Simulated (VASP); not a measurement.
Here is a VASP 6.6.1 calculation.

The input INCAR:

```
PREC     = Accurate       # precision mode
ENCUT    = 520            # plane-wave cutoff, eV
EDIFF    = 1E-6           # SCF threshold, eV
ISMEAR   = 0              # smearing method
SIGMA    = 0.1            # smearing width, eV
LREAL    = False          # projectors in reciprocal space
LASPH    = True           # aspherical terms in the spheres
NELM     = 60             # most SCF steps
ALGO     = Normal         # electronic algorithm
ISIF     = 2              # what is computed and relaxed
LWAVE    = False          # write WAVECAR
LCHARG   = True           # write CHGCAR
GGA      = PS             # functional
LELF     = True           # ELF
LVHAR    = True         
NBANDS   = 32             # bands
```

KPOINTS

```
regular mesh
0
Gamma
  8 8 8
```

Contents of POSCAR:

```
Ca3GeN
1.0
    4.9082360245      0.0000000000      0.0000000000
    0.0000000000      4.9082360245      0.0000000000
    0.0000000000      0.0000000000      4.9082360245
Ca Ge N
3 1 1
Direct
    0.0000000000      0.5000000000      0.5000000000
    0.5000000000      0.0000000000      0.5000000000
    0.5000000000      0.5000000000      0.0000000000
    0.0000000000      0.0000000000      0.0000000000
    0.5000000000      0.5000000000      0.5000000000
```

Potentials or basis: VASP PAW PBE potentials, release 64 (Ca_sv, Ge_d, N).

Launch:

```bash
$ cat potpaw_PBE.64/Ca_sv/POTCAR potpaw_PBE.64/Ge_d/POTCAR potpaw_PBE.64/N/POTCAR > POTCAR
$ mpirun -np 1 vasp_std > vasp.out
```

Task: What does it give for the pressure?

Result: -4.5 GPa.

Task: Estimate the band gap on the k mesh.

Result: Zero (an odd number of electrons rules out a gap without spin polarisation).

Caveat: the pressure is far from zero, so the cell isn’t at rest at this level; the potentials were made for another functional, which shifts forces and pressure.

The PBEsol single point behind this (5 atoms in its input) needed 63 s on one MPI rank of Intel Xeon 6975P-C (Granite Rapids). The host was shared with other jobs, which can slow a run.
